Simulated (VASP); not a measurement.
# TmSb: energy above the fitted minimum against volume, fitted and tested on a withheld row

The database entry behind the starting cell differs from later determinations by our own check (an axis about 0.4 % long against later determinations), so it need not match the best structure at ambient conditions.

System: TmSb, 1 Tm and 1 Sb in the cell, space group Fm-3m. From the study “A VASP study of TmSb (LDA + U): structure first, properties next”.

Method: Birch-Murnaghan fit, LDA, DFT+U (Tm f 7 eV); plane waves and PAW (VASP 6.6.1). Spin-orbit coupling is left out, and with elements this heavy it would split and shift bands near the Fermi level. The k-sampling is coarse for a metal, so the Fermi level, moments, pressures and the shape of the cell carry errors. Only the typed magnetic starts were tried, so the magnetic ground state may differ and with it the other results. No search among competing phases was made, and a listed structure need not be the one stable at ambient conditions. All values are for a static lattice at zero temperature.

Results; the value marked ? is withheld:

```
volume (Å³/atom)  energy above the fitted minimum (eV/atom)
          26.315                                    0.02184
          26.875                                    0.00988
          27.435                                    0.00279
          27.995                                    0.00006
          28.555                                    0.00128
          29.115                                          ?
          29.674                                    0.01415
```

**Question.** Choose a law, fit it, and give the withheld energy above the fitted minimum (volume = 29.115 Å³/atom).

**Law.** Energy against volume follows the Birch–Murnaghan form, which is a polynomial in the Eulerian strain: third order, a cubic in t = (V/27.995)^(−2/3) − 1. In symbols, E = c0 + c1 t + c2 t² + c3 t³, with energy above the fitted minimum in eV/atom.

**Fit.** Least squares on 6 rows gives c0 = 5.4742e-5, c1 = 0.0511795, c2 = 11.0612 and c3 = 0.0265514.

```
volume (Å³/atom)          t  computed       fit  computed − fit
          26.315   0.042121   0.02184  0.021837        0.000003
          26.875   0.027593   0.00988  0.009890       -0.000010
          27.435   0.013562   0.00279  0.002783        0.000007
          27.995          0   0.00006  0.000055        0.000005
          28.555  -0.013117   0.00128  0.001287       -0.000007
          29.674  -0.038086   0.01415  0.014149        0.000001
```

The slope vanishes at t = -0.002313, so the minimum lies at V = 27.995 × (1 + t)^(−3/2) = 28.09 Å³/atom. There B = V d²E/dV² = (4/9)(1 + t)² (d²E/dt²) / V = 55.8 GPa.

**Prediction.** At volume = 29.115 Å³/atom, t = -0.025813, so the law predicts 0.006103 eV/atom. The computed value is 0.00610 eV/atom, within one unit of its last digit of the prediction. The row lies between fitted rows, so this is an interpolation. The miss is of the size of the rounding of the printed values.

[Lines on the potential files, build, host, timing and source positions are cut from VASP's logs without a mark.]

[Logs are printed without paths, hosts, clocks, repeated set-up lines and the standing remarks that a program may print on its own settings, such as how far it seeks lower states.]

[Hosts, paths, dates, database ids (printed as entryN), source tags and the programs' standing remarks are cut or masked in the printed files.]

[A measured line is paired with the nearest computed mode of its activity, which favours agreement.]

[In band tables of VASP the shares of atoms and orbitals are scaled to a sum of 1 inside the atoms' spheres.]
